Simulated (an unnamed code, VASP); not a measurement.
**SnO2: VASP beside the unnamed code**

Aim: how closely do two programs agree when they are given the same cell, functional and k mesh? The cell is taken from a series of runs on this material, whose earlier steps may have relaxed, scaled, displaced or heated it; both programs get it as it stands.

Calculated with the unnamed code; plane waves, with VASP 6.6.1 beside it; LDA.

## 1. The starting structure

Symmetry: R-3m, No. 166, trigonal system. The conventional cell has a = 3.208 Å, b = 3.208 Å, c = 12.250 Å, α = 90.00°, β = 90.00°, γ = 120.00°. Nearest to Sn lie 6 O at 2.09 Å. Nearest to O lie 3 Sn at 2.09 Å. Farther neighbours and most contacts between anions are not listed.

## 2. The unnamed code: single point, LDA, pair 1

Unnamed-code runs on PAW files that the input asks for by source.

With cell and atoms fixed, the geometry can't cause a difference; cores, projectors, grids and the points listed under the comparison can.

Input file input.yaml:

```yaml
crystal:
  lattice:
    - [1.6039274505, 0.9260279453, 4.0833594275]
    - [-1.6039274505, 0.9260279453, 4.0833594275]
    - [0.0, -1.8520558907, 4.0833594275]
  atoms:
    - { symbol: Sn, position: [0.5, 0.5, 0.5] }
    - { symbol: O, position: [0.2451630112, 0.2451630112, 0.2451630112] }
    - { symbol: O, position: [0.7548369888, 0.7548369888, 0.7548369888] }
kpoints:
  mp_grid: { grid: [10, 10, 10] }
hamiltonian:
  xc: lda
  pseudopotentials: { kind: paw, source: dft }
scf:
  occupations: { method: fixed }
  n_extra_bands: 5
  lower_state_search: "off"
  convergence: { dr2_threshold: 1.0e-09 }
output:
  eigenvalues: true
```

Run with:

```console
$ dft run input.yaml --threads 8 --pin off --max-ram 18432MiB --backend cpu --events-out ev --progress --plain --runs-dir out
```

Numbers of over 12 decimals in the logs are rounded to 6 here.

What it wrote:

```text
scf.n_extra_bands = 5 over 17 filled bands (N_el = 34.0): the run solves 22 bands
Engine: dft, aarch64-unknown-linux-gnu
Pseudopotentials: kind: paw
Pseudopotential: Sn, paw, valence charge 22, recommended cutoff 640 eV (normal), Sn.paw
Pseudopotential: O, paw, valence charge 6, recommended cutoff 930 eV (normal), O.paw
Functional definition: SPW92
  exchange = slater_x
  correlation = pw_c
Crystal: 3 atoms, lattice volume = 36.390 Å³
Basis set: ecut = 930 eV, 2319 PW (Γ)
Bands: 22, of which v1, the nominal top of the filled ones, is band 17 counted from 1 (16 counted from 0)
Symmetry: 12 space group operations
Space group: R-3m (ITA 166), of the structure as read, at distance tolerance 3.3e-5 Å
k-points: 116 of 1000
Non-local potential: Sn, projectors of the file, l = 0: 3, l = 1: 3, l = 2: 3, l = 3: 2
Non-local potential: O, projectors of the file, l = 0: 2, l = 1: 2, l = 2: 1
PAW form: soft (Blöchl's): semilocal exchange-correlation on the pseudo side does not see the compensation charge
PAW frozen core: Sn, regenerated for the run's functional, and the local potential with it (the file was generated under x = pbe(κ = 0.804, μ = 0.219515), c = pbe(β = 0.066725))
PAW frozen core: O, regenerated for the run's functional, and the local potential with it (the file was generated under x = pbe(κ = 0.804, μ = 0.219515), c = pbe(β = 0.066725))
PAW one-centre angular grid: Sn, 590 points (default); XC on 64 Gauss nodes
PAW one-centre angular grid: O, 110 points (default); XC on 64 Gauss nodes
Initial density: superposition of atomic densities (chi_scale 0.1, normalization cell, long waves kept (reshape's long-wave potential 0.04 eV rms))
Initial wavefunctions: pseudopotential atomic-orbital guess
Functional: x = slater, c = lda
SCF iter   1: F=—  HF=-10691.113976 eV  |F-HF|=—  |Δ(HF+E_count)|=         —  Δρ=7.21e-2  dr2=1.36e0  ethr=3.10e-3  ⟨swp⟩=4.8  Hψ=10252  notcnv=0  defer=346
preconditioner: auto → none  [insulator: Δε(μ)=1.626 eV  Ē_g=21.501 eV  n_scr=14 (ndim 8)  ℏωp=31.4 eV  f_vac=0.035  ε∞_Penn≈3.1]
SCF iter   2: F=—  HF=-10690.608795 eV  |F-HF|=—  |Δ(HF+E_count)|=   5.05e-1  Δρ=2.83e-2  dr2=9.70e-2  ethr=3.10e-3  ⟨swp⟩=2.6  Hψ=5359  notcnv=0  defer=289
SCF iter   3: F=—  HF=-10690.596706 eV  |F-HF|=—  |Δ(HF+E_count)|=   1.21e-2  Δρ=1.08e-2  dr2=1.37e-2  ethr=2.85e-4  ⟨swp⟩=2.0  Hψ=2668  notcnv=0  defer=348
SCF iter   4: F=—  HF=-10690.597434 eV  |F-HF|=—  |Δ(HF+E_count)|=   7.28e-4  Δρ=4.12e-3  dr2=4.77e-3  ethr=4.03e-5  ⟨swp⟩=3.3  Hψ=4144  notcnv=0  defer=348
SCF iter   5: F=—  HF=-10690.596132 eV  |F-HF|=—  |Δ(HF+E_count)|=   1.30e-3  Δρ=4.65e-4  dr2=2.12e-5  ethr=1.40e-5  ⟨swp⟩=2.4  Hψ=3514  notcnv=0  defer=348
SCF iter   6: F=—  HF=-10690.596131 eV  |F-HF|=—  |Δ(HF+E_count)|=   8.10e-7  Δρ=9.34e-5  dr2=1.24e-6  ethr=6.24e-8  ⟨swp⟩=2.3  Hψ=3926  notcnv=0  defer=333
SCF iter   7: F=—  HF=-10690.596184 eV  |F-HF|=—  |Δ(HF+E_count)|=   5.34e-5  Δρ=1.64e-5  dr2=3.96e-8  ethr=3.66e-9  ⟨swp⟩=2.9  Hψ=4279  notcnv=0  defer=139
SCF iter   8: F=—  HF=-10690.596184 eV  |F-HF|=—  |Δ(HF+E_count)|=   5.03e-9  Δρ=2.63e-6  dr2=1.09e-9  ethr=1.17e-10  ⟨swp⟩=2.2  Hψ=3284  notcnv=0  defer=139
SCF iter   9: F=-10690.596184 eV  HF=-10690.596184 eV  |F-HF|=7.28e-12  |Δ(HF+E_count)|=  3.46e-10  Δρ=2.20e-7  dr2=3.98e-12  ethr=2.94e-12  ⟨swp⟩=9.2  Hψ=9472  notcnv=0
SCF 1 converged in 9 iterations: F = -10690.596184 eV  dr2 = 3.98e-12
  greatest PAW one-centre occupation: 1.001 electrons in one spin orbital (limit 2), on the Sn atom at site 0 (counted from 0), in its partial waves of l = 0
SCF converged after 9 iterations
Free energy (F): -10690.596184 eV
Harris-Foulkes:  -10690.596184 eV  (|F-HF|=7.28e-12)
Internal energy: -10690.596184 eV  (E = F + TS)
E sigma→0 (E₀):  -10690.596184 eV
Fermi energy:    10.324588 eV
--- Per-component energies (eV) ---
  E_band       = -702.405714
  E_kinetic    = 1288.381045
  E_local      = -5957.402583  (includes V_loc(G=0)·N_el)
  E_nonlocal   = 438.899352
  E_hartree    = 2354.649526
  E_xc         = -393.969569
  E_vxc        = -513.995486  (∫ρ·V_xc dr)
  E_paw        = -4474.571335  (= ΣΔE_a)
  E_vpaw       = -667.587198  (= ΣTr[D̂ρ^β])
  E_aug_tail   = 0.000030  (compensation charges beyond the density's cutoff)
  E_ewald      = -3947.622179
  E_core_change = 1.039530  (= ΣΔE_core)
  E_smearing   = -0.000000  (= −TS)
  E_closure    = 0.000000  (closes the sum)
  Σ components = -10690.596184   (vs F -10690.596184, Δ=0.00e0)
--- Band table (eV; the first three rows and the last of 116) ---
  k-point 0: bands = [... 13 lower, 8.6747, 8.9142, 8.9142, 10.3246, 11.8863, 15.5602, 20.8104, 20.8104, ... 1 higher]
  k-point 1: bands = [... 13 lower, 8.3664, 8.6953, 9.0617, 10.2709, 12.6244, 15.9823, 20.0692, 21.0766, ... 1 higher]
  k-point 2: bands = [... 13 lower, 7.8586, 8.0049, 9.1652, 10.0834, 13.9654, 16.9375, 19.1181, 21.7485, ... 1 higher]
  k-point 115: bands = [... 13 lower, 8.3762, 8.3762, 9.1306, 9.1306, 14.1081, 16.1962, 21.4461, 21.4461, ... 1 higher]
```

Elapsed: 1.5 s, on 8 threads of Arm Neoverse V2, shared host; peak memory 0.6 GiB.

Reading the cycles: dr2 is the Hartree energy of the density residual (eV), the measure of convergence; HF is the Harris–Foulkes estimate of the energy, which meets the free energy F at convergence.

## 3. VASP: single point, LDA, pair 1

The same cell, functional (in two slightly different forms) and mesh now go to VASP, with its own data sets.

Lines of VASP's logs that name or quote its potential files are left out.

Input file INCAR:

```
SYSTEM = SnO2
PREC = Accurate
ENCUT = 520
EDIFF = 1E-06
NELM = 120
ISMEAR = 0
SIGMA = 0.01
LREAL = .FALSE.
ALGO = Normal
GGA = PW92
NBANDS = 19
LORBIT = 11
LWAVE = .FALSE.
LCHARG = .FALSE.
ISIF = 2
LASPH = .TRUE.
GGA_COMPAT = .FALSE.
EFERMI = MIDGAP
KPAR = 2
```

Input file POSCAR:

```
SnO2
1.0
    1.6039274505      0.9260279453      4.0833594275
   -1.6039274505      0.9260279453      4.0833594275
    0.0000000000     -1.8520558907      4.0833594275
Sn O
1 2
Direct
    0.5000000000      0.5000000000      0.5000000000
    0.2451630112      0.2451630112      0.2451630112
    0.7548369888      0.7548369888      0.7548369888
```

Input file KPOINTS:

```
Automatic mesh
0
Gamma
10 10 10
0 0 0
```

Potentials, in the order of the species: Sn_d and O (LDA family, release 64).

Run with:

```console
$ mpirun -np 2 vasp_std
```

What it wrote:

```text
[banner, memory and clock lines left out]
running    2 mpi-ranks, on    1 nodes
 distrk:  each k-point on    1 cores,    2 groups
 distr:  one band on    1 cores,    1 groups

 POSCAR found type information on POSCAR SnO
 POSCAR found :  2 types and       3 ions
|                                                                             |
|               ----> ADVICE to this user running VASP <----                  |
|                                                                             |
|     You enforced a specific xc type in the INCAR file but a different       |
|     [... a line on the potential file left out ...]
|     I HOPE YOU KNOW WHAT YOU ARE DOING!                                     |
|                                                                             |

 LDA part: xc-table for (Slater(with rela. corr.)+PW92), standard interpolation
 POSCAR, INCAR and KPOINTS ok, starting setup
 FFT: planning ... GRIDC
 FFT: planning ... GRID_SOFT
 FFT: planning ... GRID
 WAVECAR not read
 entering main loop
       N       E                     dE             d eps       ncg     rms          rms(c)
DAV:   1     0.247710028687E+03    0.24771E+03   -0.14126E+04  4627   0.213E+03
DAV:   2     0.194761574882E+01   -0.24576E+03   -0.23379E+03  4808   0.497E+02
DAV:   3    -0.229438004170E+02   -0.24891E+02   -0.24679E+02  5114   0.143E+02
DAV:   4    -0.235668982459E+02   -0.62310E+00   -0.62239E+00  5175   0.235E+01
DAV:   5    -0.235783474181E+02   -0.11449E-01   -0.11449E-01  5123   0.333E+00    0.108E+01
DAV:   6    -0.206634262138E+02    0.29149E+01   -0.11034E+01  6836   0.600E+01    0.452E+00
DAV:   7    -0.206237758320E+02    0.39650E-01   -0.61255E-01  4582   0.672E+00    0.209E+00
DAV:   8    -0.205796821079E+02    0.44094E-01   -0.74588E-02  4865   0.288E+00    0.427E-01
DAV:   9    -0.205754349892E+02    0.42471E-02   -0.95558E-03  6789   0.165E+00    0.764E-02
DAV:  10    -0.205755513654E+02   -0.11638E-03   -0.11987E-03  4642   0.297E-01    0.307E-02
DAV:  11    -0.205755530404E+02   -0.16749E-05   -0.31048E-05  6135   0.714E-02    0.191E-02
DAV:  12    -0.205755527127E+02    0.32766E-06   -0.34433E-06  4357   0.237E-02
   1 F= -.20575553E+02 E0= -.20575553E+02  d E =0.000000E+00
```

OUTCAR, selected parts (step 3):

```text
ion  position               nearest neighbor table
   1  0.500  0.500  0.500-   2 2.09   2 2.09   3 2.09   3 2.09   2 2.09   3 2.09
   2  0.245  0.245  0.245-   1 2.09   1 2.09   1 2.09
   3  0.755  0.755  0.755-   1 2.09   1 2.09   1 2.09

  LATTYP: Found a trigonal (rhomboedric) cell.
 ALAT       =     4.4837412098
 COS(alpha) =     0.7440716719

 Subroutine GETGRP returns: Found 12 space group operations
 (whereof 12 operations were pure point group operations)

The static configuration has the point symmetry D_3d.

 Found    116 irreducible k-points:

   k-points           NKPTS =    116   k-points in BZ     NKDIM =    116   number of bands    NBANDS=     19

   dimension x,y,z NGX =    36 NGY =   36 NGZ =   36
   dimension x,y,z NGXF=    72 NGYF=   72 NGZF=   72

   ENCUT  =  520.0 eV  38.22 Ry    6.18 a.u.   8.34  8.34  8.34*2*pi/ulx,y,z

   NELECT =      26.0000    total number of electrons

 k-points in reciprocal lattice and weights: Automatic mesh
   0.00000000  0.00000000  0.00000000       0.001
   0.10000000 -0.00000000 -0.00000000       0.006
   0.20000000 -0.00000000 -0.00000000       0.006
   0.30000000 -0.00000000  0.00000000       0.006
   0.40000000 -0.00000000  0.00000000       0.006
   0.50000000 -0.00000000 -0.00000000       0.003
   0.10000000  0.10000000 -0.00000000       0.006
   0.20000000  0.10000000 -0.00000000       0.012
   0.30000000  0.10000000  0.00000000       0.012
[...]
-0.40000000  0.50000000  0.40000000       0.006
   0.50000000  0.50000000  0.50000000       0.001

 average (electrostatic) potential at core
       1 -99.5642       2 -69.1696       3 -69.1696

 E-fermi :   6.2828

 k-point     1 :       0.0000    0.0000    0.0000
  band No.  band energies     occupation
    ...
      9       3.8412      2.00000
     10       3.8412      2.00000
     11       4.0808      2.00000
     12       4.0808      2.00000
     13       5.4995      2.00000
     14       7.0661      0.00000
     15      10.7259      0.00000
     16      15.9764      0.00000
     17      15.9764      0.00000
     18      19.0057      0.00000
    ...

 k-point     2 :       0.1000   -0.0000   -0.0000
  band No.  band energies     occupation
    ...
      9       3.0829      2.00000
     10       3.5327      2.00000
     11       3.8611      2.00000
     12       4.2286      2.00000
     13       5.4472      2.00000
     14       7.8046      0.00000
     15      11.1475      0.00000
     16      15.2394      0.00000
     17      16.2431      0.00000
     18      19.4593      0.00000
    ...

 k-point     3 :       0.2000   -0.0000   -0.0000
  band No.  band energies     occupation
    ...
      9       2.2206      2.00000
     10       3.0243      2.00000
     11       3.1692      2.00000
     12       4.3325      2.00000
     13       5.2616      2.00000
     14       9.1489      0.00000
     15      12.1016      0.00000
     16      14.2898      0.00000
     17      16.9163      0.00000
     18      19.2880      0.00000
    ...

  Total        0.2386972      0.2386972      0.0261183      0.0000000     -0.0000000      0.0000000
  in kB       10.5094562     10.5094562      1.1499449      0.0000000     -0.0000000      0.0000000
  external PRESSURE =       7.3896191 kB  Pullay stress =       0.0000000 kB

  energy-cutoff  :      520.00
  volume of cell :       36.39
      direct lattice vectors                 reciprocal lattice vectors
     1.603927451  0.926027945  4.083359427     0.311734798  0.179980170  0.081632131
    -1.603927451  0.926027945  4.083359427    -0.311734798  0.179980170  0.081632131
     0.000000000 -1.852055891  4.083359427     0.000000000 -0.359960339  0.081632131

 POSITION                                       TOTAL-FORCE (eV/Angst)
 -----------------------------------------------------------------------------------
      0.00000     -0.00000      6.12504         0.000000     -0.000000     -0.000000
      0.00000     -0.00000      3.00327         0.000000     -0.000000      0.048098
      0.00000     -0.00000      9.24681         0.000000      0.000000     -0.048098
 -----------------------------------------------------------------------------------
    total drift:                                0.000000     -0.000000      0.000000

  FREE ENERGIE OF THE ION-ELECTRON SYSTEM (eV)
  ---------------------------------------------------
  free  energy   TOTEN  =       -20.5755527127 eV

  energy  without entropy=      -20.5755527127  energy(sigma->0) =      -20.57555271

 total charge
# of ion       s       p       d       tot
------------------------------------------
    1        0.924   1.102  10.348  12.374
    2        1.566   3.442   0.000   5.007
    3        1.566   3.442   0.000   5.007
--------------------------------------------------
tot          4.056   7.985  10.348  22.389

[... 3 further parts left out ...]
```

The run ends at a pressure of 0.74 GPa, with forces up to 0.048 eV/Å.

## 4. Comparison

Known differences besides the potentials themselves: fixed occupations in the unnamed code, narrow Gaussian smearing in VASP; the data sets hold 34 valence electrons in the unnamed code (on PAW files that the input asks for by source) and 26 in VASP; the cutoff is 930 eV in the unnamed code and 520 eV in VASP; VASP's log shows a relativistic correction to its local exchange, the unnamed code's none. Total energies have different zeros and are not compared.

Both answers:

```
              quantity  unnamed  VASP  difference
gap on the k mesh (eV)   1.562  1.567      -0.005
```

A gap on the mesh is an upper bound, since the band edges may lie between its points.

## 5. VASP: single point, LDA, pair 2

With cell and atoms fixed, the geometry can't cause a difference; cores, projectors, grids and the points listed under the comparison can. This pair takes another cell of the material, with 6 atoms against 3 for the pair before.

INCAR, as its differences from that of step 3:

```diff
@@ -10,3 +10,3 @@
 GGA = PW92
-NBANDS = 19
+NBANDS = 32
 LORBIT = 11
```

Input file POSCAR:

```
SnO2
1.0
    4.7230988104      0.0000000000      0.0000000000
    0.0000000000      4.7230988104      0.0000000000
    0.0000000000      0.0000000000      3.1907863726
Sn O
2 4
Direct
    0.0000000000      0.0000000000      0.0000000000
    0.5000000000      0.5000000000      0.5000000000
    0.3060806746      0.3060806746      0.0000000000
    0.1939193254      0.8060806746      0.5000000000
    0.6939193254      0.6939193254      0.0000000000
    0.8060806746      0.1939193254      0.5000000000
```

Input file KPOINTS:

```
Automatic mesh
0
Gamma
6 6 8
0 0 0
```

Run with:

```console
$ mpirun -np 2 vasp_std
```

What it wrote:

```text
[banner, memory and clock lines left out]
running    2 mpi-ranks, on    1 nodes
[...]
[... a notice as in an earlier step ...]

 LDA part: xc-table for (Slater(with rela. corr.)+PW92), standard interpolation
 POSCAR, INCAR and KPOINTS ok, starting setup
[...]
entering main loop
       N       E                     dE             d eps       ncg     rms          rms(c)
DAV:   1     0.636576372776E+03    0.63658E+03   -0.26124E+04  3464   0.255E+03
DAV:   2     0.477417251541E+02   -0.58883E+03   -0.56245E+03  3600   0.676E+02
DAV:   3    -0.438163774706E+02   -0.91558E+02   -0.90438E+02  3640   0.221E+02
DAV:   4    -0.483797025478E+02   -0.45633E+01   -0.45430E+01  3912   0.542E+01
[...]
DAV:  12    -0.423134359778E+02   -0.38109E-05   -0.22503E-05  4464   0.439E-02    0.151E-02
DAV:  13    -0.423134318208E+02    0.41570E-05   -0.14627E-05  4200   0.471E-02    0.179E-03
DAV:  14    -0.423134319307E+02   -0.10992E-06   -0.15165E-06  2864   0.972E-03
   1 F= -.42313432E+02 E0= -.42313432E+02  d E =0.000000E+00
```

From OUTCAR (step 5):

```text
  Total        0.2847575      0.2847575      0.4542196     -0.0000000      0.0000000      0.0000000
  in kB        6.4096449      6.4096449     10.2240904     -0.0000000      0.0000000      0.0000000
  external PRESSURE =       7.6811268 kB  Pullay stress =       0.0000000 kB

 POSITION                                       TOTAL-FORCE (eV/Angst)
 -----------------------------------------------------------------------------------
      0.00000      0.00000      0.00000         0.000000      0.000000      0.000000
      2.36155      2.36155      1.59539         0.000000      0.000000      0.000000
      1.44565      1.44565      0.00000        -0.012811     -0.012811      0.000000
      0.91590      3.80720      1.59539         0.012811     -0.012811      0.000000
      3.27745      3.27745      0.00000         0.012811      0.012811     -0.000000
      3.80720      0.91590      1.59539        -0.012811      0.012811     -0.000000
 -----------------------------------------------------------------------------------
    total drift:                                0.000000      0.000000      0.000000

  FREE ENERGIE OF THE ION-ELECTRON SYSTEM (eV)
  ---------------------------------------------------
  free  energy   TOTEN  =       -42.3134319307 eV

  energy  without entropy=      -42.3134319307  energy(sigma->0) =      -42.31343193

[... 3 further parts left out ...]
[key lines of the parts left out:]
E-fermi :   6.5241
```

The run ends at a pressure of 0.77 GPa, with forces up to 0.018 eV/Å.

## 6. The unnamed code: single point, LDA, pair 2

The same cell, functional (in two slightly different forms) and mesh now go to the unnamed code, which takes its cutoff from its data sets.

The cell is taken from a series of runs on this material, whose earlier steps may have relaxed, scaled, displaced or heated it; both programs get it as it stands.

Input file input.yaml:

```yaml
crystal:
  lattice:
    - [4.7230988104, 0.0, 0.0]
    - [0.0, 4.7230988104, 0.0]
    - [0.0, 0.0, 3.1907863726]
  atoms:
    - { symbol: Sn, position: [0.0, 0.0, 0.0] }
    - { symbol: Sn, position: [0.5, 0.5, 0.5] }
    - { symbol: O, position: [0.3060806746, 0.3060806746, 0.0] }
    - { symbol: O, position: [0.1939193254, 0.8060806746, 0.5] }
    - { symbol: O, position: [0.6939193254, 0.6939193254, 0.0] }
    - { symbol: O, position: [0.8060806746, 0.1939193254, 0.5] }
kpoints:
  mp_grid: { grid: [6, 6, 8] }
hamiltonian:
  xc: lda
  pseudopotentials: { kind: paw, source: dft }
scf:
  occupations: { method: fixed }
  n_extra_bands: 6
  lower_state_search: "off"
  convergence: { dr2_threshold: 1.0e-09 }
output:
  eigenvalues: true
```

Run with:

```console
$ dft run input.yaml --threads 8 --pin off --max-ram 18432MiB --backend cpu --events-out ev --progress --plain --runs-dir out
```

What it wrote:

```text
[...]
Crystal: 6 atoms, lattice volume = 71.179 Å³
Basis set: ecut = 930 eV, 4571 PW (Γ)
Bands: 40, of which v1, the nominal top of the filled ones, is band 34 counted from 1 (33 counted from 0)
Symmetry: 16 space group operations
[...]
k-points: 50 of 288
[...]
--- Band table (eV; the first three rows and the last of 50) ---
  k-point 0: bands = [... 30 lower, 9.5875, 10.0558, 10.0558, 10.8577, 12.0182, 16.8018, 16.9487, 16.9487, ... 2 higher]
  k-point 1: bands = [... 30 lower, 8.9992, 10.0906, 10.0906, 10.7207, 12.9810, 17.1247, 17.6055, 17.6055, ... 2 higher]
  k-point 2: bands = [... 30 lower, 8.3237, 9.9890, 9.9890, 10.3343, 14.5760, 17.6049, 19.0420, 19.0420, ... 2 higher]
  k-point 49: bands = [... 30 lower, 9.8727, 9.8727, 10.0123, 10.0123, 15.5598, 15.5598, 19.5165, 19.5165, ... 2 higher]
[key lines of the parts left out:]
SCF converged after 9 iterations
Free energy (F): -21382.330625 eV
Fermi energy:    10.857700 eV
```

The job ended after 2.3 s (8 threads of Arm Neoverse V2, shared host; peak memory 0.88 GiB).

## 7. Differences

What differs besides the data sets and the points named for the pairs above, as far as they apply: the data sets hold 68 valence electrons in the unnamed code (on PAW files that the input asks for by source) and 52 in VASP. Total energies have different zeros and are not compared.

Compared:

```
              quantity  unnamed  VASP  difference
gap on the k mesh (eV)   1.160  1.193      -0.032
```

A gap on the mesh is an upper bound, since the band edges may lie between its points.

(Continued in part 2 of 2.)

[Lines on the potential files, build, host, timing and source positions are cut from VASP's logs without a mark.]

[Logs are printed without paths, hosts, clocks, repeated set-up lines and the standing remarks that a program may print on its own settings, such as how far it seeks lower states.]

[Hosts, paths, dates, database ids (printed as entryN), source tags and the programs' standing remarks are cut or masked in the printed files.]

[VASP runs that did not converge can be left out without a line of their own.]
